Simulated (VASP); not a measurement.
# BaScO3 (Pm-3m) in VASP: a series of runs

Runs on BaScO3. Level: PBEsol. Tasks: single point.

All numbers are computed with VASP 6.6.1; they aren't measurements. Logs are shortened: lines on timing, memory, paths and dates and some standing lists are left out, and cuts for length are marked.

## 1. The cell of the first run

The structure is cubic, space group Pm-3m (No. 221). The conventional cell has a = 4.234 Å, b = 4.234 Å, c = 4.234 Å, α = 90.00°, β = 90.00°, γ = 90.00°. Ba (site symmetry m-3m) has 12 O at 2.99 Å and 8 Sc at 3.67 Å within 3.9 Å. Sc (site symmetry m-3m) has 6 O at 2.12 Å within 2.8 Å. O (site symmetry 4/mmm) has 2 Sc at 2.12 Å within 2.8 Å.

## 2. Single point, PBEsol

INCAR

```
ALGO     = Normal         # electronic algorithm
EDIFF    = 1E-6           # SCF threshold, eV
ENCUT    = 520            # plane-wave cutoff, eV
GGA      = PS             # functional
ISIF     = 2              # what is computed and relaxed
ISMEAR   = -1             # smearing method
LASPH    = T              # aspherical terms in the spheres
LCHARG   = F              # write CHGCAR
LREAL    = F              # projectors in reciprocal space
LWAVE    = F              # write WAVECAR
NBANDS   = 28             # bands
NELM     = 100            # most SCF steps
PREC     = Accurate       # precision mode
SIGMA    = 0.1            # smearing width, eV
```

KPOINTS

```
k-points
0
Gamma
  6 6 6
```

POSCAR

```
BaScO3
1.0
    4.2337160299      0.0000000000      0.0000000000
    0.0000000000      4.2337160299      0.0000000000
    0.0000000000      0.0000000000      4.2337160299
Ba Sc O
1 1 3
Direct
    0.0000000000      0.0000000000      0.0000000000
    0.5000000000      0.5000000000      0.5000000000
    0.5000000000      0.5000000000      0.0000000000
    0.5000000000      0.0000000000      0.5000000000
    0.0000000000      0.5000000000      0.5000000000
```

Potentials or basis: VASP PAW PBE potentials, release 64 (Ba_sv, Sc_sv, O).

Command:

```bash
> cat potpaw_PBE.64/Ba_sv/POTCAR potpaw_PBE.64/Sc_sv/POTCAR potpaw_PBE.64/O/POTCAR > POTCAR
> mpirun -np 1 vasp_std > vasp.out
```

OUTCAR:

```text
EDIFF = 1E-6
   ENCUT = 520
   GGA = PS
   ISIF = 2
   ISMEAR = -1
   LASPH = T
   LREAL = F
   NELM = 100
   PREC = Accurate

 ion  position               nearest neighbor table
   1  0.000  0.000  0.000-   3 2.99   4 2.99   5 2.99   4 2.99   5 2.99   3 2.99   5 2.99   5 2.99
                             3 2.99   4 2.99   4 2.99   3 2.99   2 3.67   2 3.67   2 3.67   2 3.67
   2  0.500  0.500  0.500-   3 2.12   4 2.12   5 2.12   3 2.12   4 2.12   5 2.12   1 3.67   1 3.67
                             1 3.67   1 3.67   1 3.67   1 3.67   1 3.67   1 3.67
   3  0.500  0.500  0.000-   2 2.12   2 2.12   1 2.99   1 2.99   1 2.99   1 2.99
   4  0.500  0.000  0.500-   2 2.12   2 2.12   1 2.99   1 2.99   1 2.99   1 2.99
   5  0.000  0.500  0.500-   2 2.12   2 2.12   1 2.99   1 2.99   1 2.99   1 2.99

  LATTYP: Found a simple cubic cell.
 ALAT       =     4.2337160299

  Lattice vectors:

 A1 = (   4.2337160299,   0.0000000000,   0.0000000000)
 A2 = (   0.0000000000,   4.2337160299,   0.0000000000)
 A3 = (   0.0000000000,   0.0000000000,   4.2337160299)

Analysis of symmetry for initial positions (statically):
=====================================================================
 Subroutine PRICEL returns:
 Original cell was already a primitive cell.

 Routine SETGRP: Setting up the symmetry group for a
 simple cubic supercell.

 Subroutine GETGRP returns: Found 48 space group operations
 (whereof 48 operations were pure point group operations)
 out of a pool of 48 trial point group operations.

The static configuration has the point symmetry O_h .

Analysis of symmetry for dynamics (positions and initial velocities):
=====================================================================
 Subroutine PRICEL returns:
 Original cell was already a primitive cell.

 Routine SETGRP: Setting up the symmetry group for a
 simple cubic supercell.

 Subroutine GETGRP returns: Found 48 space group operations
 (whereof 48 operations were pure point group operations)
 out of a pool of 48 trial point group operations.

The dynamic configuration has the point symmetry O_h .

 Subroutine INISYM returns: Found 48 space group operations
 (whereof 48 operations are pure point group operations),
 and found     1 'primitive' translations

----------------------------------------------------------------------------------------

                                     Primitive cell

  volume of cell :      75.8866

  direct lattice vectors                    reciprocal lattice vectors
     4.233716030  0.000000000  0.000000000     0.236199120  0.000000000  0.000000000
     0.000000000  4.233716030  0.000000000     0.000000000  0.236199120  0.000000000
     0.000000000  0.000000000  4.233716030     0.000000000  0.000000000  0.236199120

  length of vectors
     4.233716030  4.233716030  4.233716030     0.236199120  0.236199120  0.236199120

  position of ions in fractional coordinates (direct lattice)
     0.000000000  0.000000000  0.000000000
     0.500000000  0.500000000  0.500000000
     0.500000000  0.500000000  0.000000000
     0.500000000  0.000000000  0.500000000
     0.000000000  0.500000000  0.500000000

  ion indices of the primitive-cell ions
   primitive index   ion index
                 1           1
                 2           2
                 3           3
                 4           4
                 5           5

----------------------------------------------------------------------------------------

 KPOINTS: k-points

Automatic generation of k-mesh.
 Grid dimensions read from file:
 generate k-points for:    6    6    6

 Generating k-lattice:

  Cartesian coordinates                     Fractional coordinates (reciprocal lattice)
     0.039366520  0.000000000  0.000000000     0.166666667  0.000000000  0.000000000
     0.000000000  0.039366520  0.000000000     0.000000000  0.166666667  0.000000000
     0.000000000  0.000000000  0.039366520     0.000000000  0.000000000  0.166666667

  Length of vectors
     0.039366520  0.039366520  0.039366520

  Shift w.r.t. Gamma in fractional coordinates (k-lattice)
     0.000000000  0.000000000  0.000000000

 Subroutine IBZKPT returns following result:
 ===========================================

 Found     20 irreducible k-points:

 Following reciprocal coordinates:
            Coordinates               Weight
  0.000000  0.000000  0.000000      1.000000
  0.166667  0.000000  0.000000      6.000000
  0.333333  0.000000  0.000000      6.000000
  0.500000  0.000000  0.000000      3.000000
  0.166667  0.166667  0.000000     12.000000
  0.333333  0.166667  0.000000     24.000000
[... 12 lines left out ...]
  0.500000  0.500000  0.333333      6.000000
  0.500000  0.500000  0.500000      1.000000
   k-points           NKPTS =     20   k-points in BZ     NKDIM =     20   number of bands    NBANDS=     28
   number of dos      NEDOS =    301   number of ions     NIONS =      5
   total plane-waves  NPLWV =  32768
   dimension x,y,z NGX =    32 NGY =   32 NGZ =   32
   dimension x,y,z NGXF=    64 NGYF=   64 NGZF=   64
   ions per type =               1   1   3
   NGX,Y,Z   is equivalent  to a cutoff of  12.57, 12.57, 12.57 a.u.
   NGXF,Y,Z  is equivalent  to a cutoff of  25.13, 25.13, 25.13 a.u.
 SYSTEM =  unknown system
   PREC   = accura    normal or accurate (medium, high low for compatibility)
   ISTART =      0    job   : 0-new  1-cont  2-samecut
   ICHARG =      2    charge: 1-file 2-atom 10-const
   ISPIN  =      1    spin polarized calculation?
   LNONCOLLINEAR =      F non collinear calculations
   LSORBIT =      F    spin-orbit coupling
   LASPH  =      T    aspherical Exc in radial PAW
   ENCUT  =  520.0 eV  38.22 Ry    6.18 a.u.   7.87  7.87  7.87*2*pi/ulx,y,z
   NELM   =    100;   NELMIN=  2; NELMDL= -5     # of ELM steps
   EDIFF  = 0.1E-05   stopping-criterion for ELM
   LREAL  =      F    real-space projection
[... 7 lines left out ...]
   TEBEG  =    0.0;   TEEND  =   0.0 temperature during run
   PSTRESS=    0.0 pullay stress
   NELECT =      39.0000    total number of electrons
   NUPDOWN=      -1.0000    fix difference up-down
   EMIN   =  10.00;   EMAX   =-10.00  energy-range for DOS
   EFERMI =   0.00;   METHOD = LEGACY
   ISMEAR =    -1;   SIGMA  =   0.10  broadening in eV -4-tet -1-fermi 0-gaus
   EFERMI_NEDOS =   21; number of points for ismear=-14 and -15
   IALGO  =     38    algorithm
   IMIX   =      4    mixing-type and parameters
     AMIX     =   0.40;   BMIX     =  1.00
     AMIX_MAG =   1.60;   BMIX_MAG =  1.00
  volume/ion in A,a.u.               =      15.18       102.42
  Fermi-wavevector in a.u.,A,eV,Ry     =   1.311318  2.478031 23.395960  1.719555
  Thomas-Fermi vector in A             =   2.441788
   LORBIT       =      0    0 simple, 1 ext, 2 COOP (PROOUT), +10 PAW based schemes
   GGA     = PS    functional components
   LHFCALC =     F    Hartree Fock is set to
   AEXX    =    0.0000 exact exchange contribution
   IVDW    =     0    specifies the selected vdW correction
   LEPSILON=     F    determine dielectric tensor
   LRPA    =     F    only Hartree local field effects (RPA)
 non-spin polarized calculation
  energy-cutoff  :      520.00
  volume of cell :       75.89
 maximum number of plane-waves:      2054
 NGX is ok and might be reduce to    32
   NGX = 15   NGY = 15   NGZ = 15

 number of electron      38.9999990 magnetization

 Free energy of the ion-electron system (eV)
  ---------------------------------------------------
  ext. energy  EPLUGINS =         0.00000000
  ---------------------------------------------------
  free energy    TOTEN  =       -38.58215061 eV

  energy without entropy =      -38.42653437  energy(sigma->0) =      -38.50434249

 E-fermi :   1.4259     XC(G=0): -10.6121

 val. band max:        1.3795839878   @ k =   0.1667   0.1667   0.0000
 cond. band min:       1.4355792043   @ k =   0.5000   0.5000   0.3333
 fundamental gap:      0.0559952165
 Fermi energy:         1.4258693414

 k-point     1 :       0.0000    0.0000    0.0000
  band No.  band energies     occupation
      1     -45.0517      2.00000
      2     -23.8426      2.00000
      3     -23.8426      2.00000
      4     -23.8426      2.00000
      5     -23.5777      2.00000
      6     -14.5208      2.00000
[... 20 lines left out ...]
     27       8.2949      0.00000
     28       8.2949      0.00000

 k-point     2 :       0.1667    0.0000    0.0000
  band No.  band energies     occupation
      1     -45.0513      2.00000
      2     -23.8884      2.00000
      3     -23.8418      2.00000
      4     -23.8418      2.00000
      5     -23.5481      2.00000
      6     -14.5083      2.00000
[... 20 lines left out ...]
     27       8.2961      0.00000
     28       8.8070      0.00000

 k-point     3 :       0.3333    0.0000    0.0000
  band No.  band energies     occupation
      1     -45.0504      2.00000
      2     -23.9657      2.00000
      3     -23.8403      2.00000
      4     -23.8403      2.00000
      5     -23.5022      2.00000
      6     -14.5487      2.00000
[... 20 lines left out ...]
     27       9.0186      0.00000
     28       9.3109      0.00000

 k-point     4 :       0.5000    0.0000    0.0000
  band No.  band energies     occupation
      1     -45.0500      2.00000
      2     -24.0004      2.00000
      3     -23.8395      2.00000
      4     -23.8395      2.00000
      5     -23.4826      2.00000
      6     -14.5866      2.00000
[... 454 lines left out ...]
     27       9.7917      0.00000
     28      10.5162      0.00000

 k-point    19 :       0.5000    0.5000    0.3333
  band No.  band energies     occupation
      1     -45.0472      2.00000
      2     -23.9499      2.00000
      3     -23.9499      2.00000
      4     -23.9213      2.00000
      5     -23.4720      2.00000
      6     -13.7950      2.00000
[... 20 lines left out ...]
     27      10.0749      0.00000
     28      10.7130      0.00000

 k-point    20 :       0.5000    0.5000    0.5000
  band No.  band energies     occupation
      1     -45.0467      2.00000
      2     -23.9488      2.00000
      3     -23.9488      2.00000
      4     -23.9488      2.00000
      5     -23.4641      2.00000
      6     -13.6555      2.00000
[... 20 lines left out ...]
     27      10.7605      0.00000
     28      10.7607      0.00000

------------------------ aborting loop because EDIFF is reached ----------------------------------------

  FORCE on cell =-STRESS in cart. coord.  units (eV):
  Direction    XX          YY          ZZ          XY          YZ          ZX
  --------------------------------------------------------------------------------------
  -------------------------------------------------------------------------------------
  Total       -2.8158452     -2.8158452     -2.8158452     -0.0000000      0.0000000     -0.0000000
  in kB      -59.4503174    -59.4503174    -59.4503174     -0.0000000      0.0000000     -0.0000000
  external PRESSURE =     -59.4503174 kB  Pullay stress =       0.0000000 kB

 VOLUME and BASIS-vectors are now :
 -----------------------------------------------------------------------------
  energy-cutoff  :      520.00
  volume of cell :       75.89
      direct lattice vectors                 reciprocal lattice vectors
     4.233716030  0.000000000  0.000000000     0.236199120  0.000000000  0.000000000
     0.000000000  4.233716030  0.000000000     0.000000000  0.236199120  0.000000000
     0.000000000  0.000000000  4.233716030     0.000000000  0.000000000  0.236199120

 POSITION                                       TOTAL-FORCE (eV/Angst)
 -----------------------------------------------------------------------------------
      0.00000      0.00000      0.00000         0.000000      0.000000      0.000000
      2.11686      2.11686      2.11686         0.000000      0.000000      0.000000
      2.11686      2.11686      0.00000         0.000000      0.000000      0.000000
      2.11686      0.00000      2.11686         0.000000      0.000000      0.000000
      0.00000      2.11686      2.11686         0.000000      0.000000      0.000000
 -----------------------------------------------------------------------------------
    total drift:                                0.000000     -0.000000     -0.000000

  FREE ENERGIE OF THE ION-ELECTRON SYSTEM (eV)
  ---------------------------------------------------
  free  energy   TOTEN  =       -38.5821506120 eV

  energy  without entropy=      -38.4265343706  energy(sigma->0) =      -38.50434249
```

Wall time 44 s (1 thread of Intel Xeon 8259CL, shared host); peak memory 0.2 GiB.

Results:

```
Free energy            : -38.5822 eV
Pressure               : -5.9 GPa
Band gap on the k mesh : zero (an odd number of electrons rules out a gap without spin polarisation)
```

Levels at points of the mesh, in eV from the Fermi level:
| k point | band 16 | band 17 | band 18 | band 19 | band 20 | band 21 | band 22 | band 23 |
| --- | --- | --- | --- | --- | --- | --- | --- | --- |
| (0.00, 0.00, 0.00) | -0.62 | -0.62 | 0.16 | 0.16 | 0.16 | 4.33 | 4.33 | 4.33 |
| (0.50, 0.00, 0.00) | -1.27 | -1.09 | -1.09 | -0.17 | -0.17 | 4.73 | 5.97 | 5.97 |
| (0.50, 0.50, 0.00) | -1.69 | -0.79 | -0.63 | -0.63 | 0.17 | 5.94 | 5.94 | 6.48 |
| (0.50, 0.50, 0.50) | -1.84 | -1.84 | 0.24 | 0.24 | 0.24 | 6.28 | 6.28 | 6.28 |

Caveat: the cell stands under tension; the PAW data sets were made with another functional, which shifts forces and pressure a little; spin-orbit coupling is left out, which moves the levels of the heavy elements; an odd number of electrons without spin polarisation forces a metal; a magnetic or distorted state may lie lower.

## 3. Single point, PBEsol

This run uses another cell than the first one, of 15.63 Å³/atom.

INCAR

```
PREC = Accurate ; ENCUT = 520
EDIFF = 1E-6 ; ISMEAR = -1
SIGMA = 0.1 ; LREAL = F
LASPH = T ; NELM = 80
ALGO = Normal ; ISIF = 2
LWAVE = F ; LCHARG = F
GGA = PS ; NBANDS = 28
```

KPOINTS

```
regular mesh
0
Gamma
  6 6 6
```

POSCAR, as its differences from that of step 2:

```diff
@@ -2,5 +2,5 @@
 1.0
-    4.2337160299      0.0000000000      0.0000000000
-    0.0000000000      4.2337160299      0.0000000000
-    0.0000000000      0.0000000000      4.2337160299
+    4.2752256968      0.0000000000      0.0000000000
+    0.0000000000      4.2752256968      0.0000000000
+    0.0000000000      0.0000000000      4.2752256968
 Ba Sc O
```

Potentials or basis: VASP PAW PBE potentials, release 64 (Ba_sv, Sc_sv, O).

Command:

```bash
> cat potpaw_PBE.64/Ba_sv/POTCAR potpaw_PBE.64/Sc_sv/POTCAR potpaw_PBE.64/O/POTCAR > POTCAR
> mpirun -np 1 vasp_std > vasp.out
```

Wall time 43 s (1 thread of Intel Xeon 8259CL, shared host); peak memory 0.2 GiB.

It converged, with:

```yaml
Free_energy: -38.4810 eV
Pressure: -8.7 GPa
Band_gap_on_the_k_mesh: zero (an odd number of electrons rules out a gap without spin polarisation)
```

Levels at points of the mesh, in eV from the Fermi level:
```tsv
k point	band 17	band 18	band 19	band 20	band 21	band 22
(0.00, 0.00, 0.00)	-0.58	0.14	0.14	0.14	4.26	4.26
(0.50, 0.00, 0.00)	-1.06	-1.06	-0.18	-0.18	4.63	5.80
(0.50, 0.50, 0.00)	-0.81	-0.64	-0.64	0.17	5.77	5.77
(0.50, 0.50, 0.50)	-1.82	0.24	0.24	0.24	6.16	6.16
```

Caveat: the cell stands under tension; the PAW data sets were made with another functional, which shifts forces and pressure a little; spin-orbit coupling is left out, which moves the levels of the heavy elements; an odd number of electrons without spin polarisation forces a metal; a magnetic or distorted state may lie lower.

## 4. Single point, PBEsol

This run uses another cell than the first one, of 16.08 Å³/atom.

INCAR

```
SYSTEM = BaScO3
PREC     = Accurate       ! precision mode
ENCUT    = 520            ! plane-wave cutoff, eV
EDIFF    = 1E-6           ! SCF threshold, eV
ISMEAR   = -1             ! smearing method
SIGMA    = 0.1            ! smearing width, eV
LREAL    = .FALSE.        ! projectors in reciprocal space
LASPH    = .TRUE.         ! aspherical terms in the spheres
NELM     = 60             ! most SCF steps
ALGO     = Normal         ! electronic algorithm
ISIF     = 2              ! what is computed and relaxed
LWAVE    = .FALSE.        ! write WAVECAR
LCHARG   = .TRUE.         ! write CHGCAR
GGA      = PS             ! functional
LELF     = .TRUE.         ! ELF
LVHAR    = .TRUE.       
NBANDS   = 28             ! bands
```

KPOINTS

```
Automatic mesh
0
G
  6 6 6
  0 0 0
```

POSCAR, as its differences from that of step 3:

```diff
@@ -2,5 +2,5 @@
 1.0
-    4.2752256968      0.0000000000      0.0000000000
-    0.0000000000      4.2752256968      0.0000000000
-    0.0000000000      0.0000000000      4.2752256968
+    4.3159445827      0.0000000000      0.0000000000
+    0.0000000000      4.3159445827      0.0000000000
+    0.0000000000      0.0000000000      4.3159445827
 Ba Sc O
```

Command:

```bash
> cat potpaw_PBE.64/Ba_sv/POTCAR potpaw_PBE.64/Sc_sv/POTCAR potpaw_PBE.64/O/POTCAR > POTCAR
> mpirun -np 1 vasp_std > vasp.out
```

Wall time 53 s (1 thread of Intel Xeon 8259CL, shared host); peak memory 0.2 GiB.

It converged, with:

| Quantity | Value |
| --- | --- |
| Free energy | -38.3444 eV |
| Pressure | -11.0 GPa |
| Band gap on the k mesh | zero (an odd number of electrons rules out a gap without spin polarisation) |

Levels at points of the mesh, in eV from the Fermi level:
| k point | band 15 | band 16 | band 17 | band 18 | band 19 | band 20 | band 21 | band 22 | band 23 | band 24 |
| --- | --- | --- | --- | --- | --- | --- | --- | --- | --- | --- |
| (0.00, 0.00, 0.00) | -0.56 | -0.56 | -0.56 | 0.12 | 0.12 | 0.12 | 4.18 | 4.18 | 4.18 | 4.83 |
| (0.50, 0.00, 0.00) | -1.42 | -1.15 | -1.03 | -1.03 | -0.19 | -0.19 | 4.53 | 5.64 | 5.64 | 6.35 |
| (0.50, 0.50, 0.00) | -1.55 | -1.55 | -0.83 | -0.64 | -0.64 | 0.17 | 5.61 | 5.61 | 6.15 | 6.28 |
| (0.50, 0.50, 0.50) | -1.80 | -1.80 | -1.80 | 0.23 | 0.23 | 0.23 | 6.04 | 6.04 | 6.04 | 6.33 |

Caveat: the cell stands under tension; the PAW data sets were made with another functional, which shifts forces and pressure a little; spin-orbit coupling is left out, which moves the levels of the heavy elements; an odd number of electrons without spin polarisation forces a metal; a magnetic or distorted state may lie lower.

## 5. The runs side by side

```tsv
cell	gap on the mesh (eV)	pressure (GPa)
a = 4.234 Å, 5 atoms	none	-5.9
a = 4.275 Å, 5 atoms	none	-8.7
a = 4.316 Å, 5 atoms	none	-11.0
```

Alike in all rows: task single point; level PBEsol; potentials or basis VASP PAW PBE potentials, release 64 (Ba_sv, Sc_sv, O); no spin polarisation; k mesh 6 × 6 × 6; cutoff (eV) 520; smearing fermi-dirac 0.1 eV.

Caveats: the cell stands under tension; the PAW data sets were made with another functional, which shifts forces and pressure a little; spin-orbit coupling is left out, which moves the levels of the heavy elements; an odd number of electrons without spin polarisation forces a metal; a magnetic or distorted state may lie lower.

Absolute energies hang on the potentials; compare differences alone.
